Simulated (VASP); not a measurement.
KF, 2 atoms in the cell. Symmetry: R3m, No. 160, trigonal system. The conventional cell has a = 4.609 Å, b = 4.609 Å, c = 5.645 Å, α = 90.00°, β = 90.00°, γ = 120.00°. K (site symmetry 3m) is surrounded by 8 F at 2.78 to 2.86 Å. F (site symmetry 3m) has 8 K at 2.78 to 2.86 Å as nearest neighbours. The cell comes from a database or a generator and needn't be the stable form of this composition.

| Item | Value |
| --- | --- |
| Program | VASP 6.6.1 |
| Task | md scan |
| Functional | PBE |
| Potentials or basis | VASP PAW PBE potentials, release 64 (K_sv, F) |
| Cutoff | 600 eV |
| k mesh | 7 × 7 × 7 |
| Occupations | gaussian, width 0.03 eV |
| Spin | no spin polarisation |
| Mode name | optical mode at Gamma along [111] |
| Step ang | 0.01 |
| Start ang | -0.04 |
| Mode mass amu | 12.7857 |
| Ladder | scan |
| Ladder role | tight |
| Further INCAR settings | ALGO = Normal; EDIFF = 1e-08; ISYM = 0; IBRION = 0; POTIM = 1; NSW = 9 |

Potentials or basis: VASP PAW PBE potentials, release 64 (K_sv, F).

Launch:

```bash
$ cat potpaw_PBE.64/K_sv/POTCAR potpaw_PBE.64/F/POTCAR > POTCAR
$ mpirun -np 2 vasp_std > vasp.out
```

Hardware: 2 MPI ranks on Intel(R) Xeon(R) 6975P-C (Granite Rapids), on a shared host.

Question: Estimate the wall time of this run.

Answer: Run time: 68 s on 2 MPI ranks on Intel(R) Xeon(R) 6975P-C (Granite Rapids) (shared host), peak memory 0.3 GiB a rank. Counts: scf iterations 55, k points 172, ion steps 9.
